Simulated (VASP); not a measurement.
A run of VASP 6.6.1:

The input INCAR:

```
PREC = Accurate
ENCUT = 600
EDIFF = 1E-7
ISMEAR = 0
SIGMA = 0.02
LREAL = False
LASPH = True
NELM = 120
ALGO = Fast
ISIF = 2
LWAVE = False
LCHARG = False
ISPIN = 2
MAGMOM = 4 0 0 0 0
LORBIT = 11
LMAXMIX = 6
GGA = RP
```

The input KPOINTS:

```
Automatic mesh
0
Gamma
  6 6 6
```

Contents of POSCAR:

```
RbHoO3
1.0
    4.4977340000      0.0000000000      0.0000000000
    0.0000000000      4.4977340000      0.0000000000
    0.0000000000      0.0000000000      4.4977340000
Ho Rb O
1 1 3
Direct
    0.5000000000      0.5000000000      0.5000000000
    0.0000000000      0.0000000000      0.0000000000
    0.0000000000      0.5000000000      0.5000000000
    0.5000000000      0.0000000000      0.5000000000
    0.5000000000      0.5000000000      0.0000000000
```

Potentials or basis: VASP PAW PBE potentials, release 64 (Ho_3, Rb_sv, O), 4f in core.

Command:

```console
$ cat potpaw_PBE.64/Ho_3/POTCAR potpaw_PBE.64/Rb_sv/POTCAR potpaw_PBE.64/O/POTCAR > POTCAR
$ mpirun -np 1 vasp_std > vasp.out
```

Hardware: 1 thread of AMD EPYC 9R45 96-Core Processor (Zen 5) (shared host).

Task: How long does it take, and how much memory?

Result: It took 4.3 min on 1 thread of AMD EPYC 9R45 96-Core Processor (Zen 5), with other jobs on the host, peak memory 0.28 GiB. Counts: scf iterations 63, k points 20.
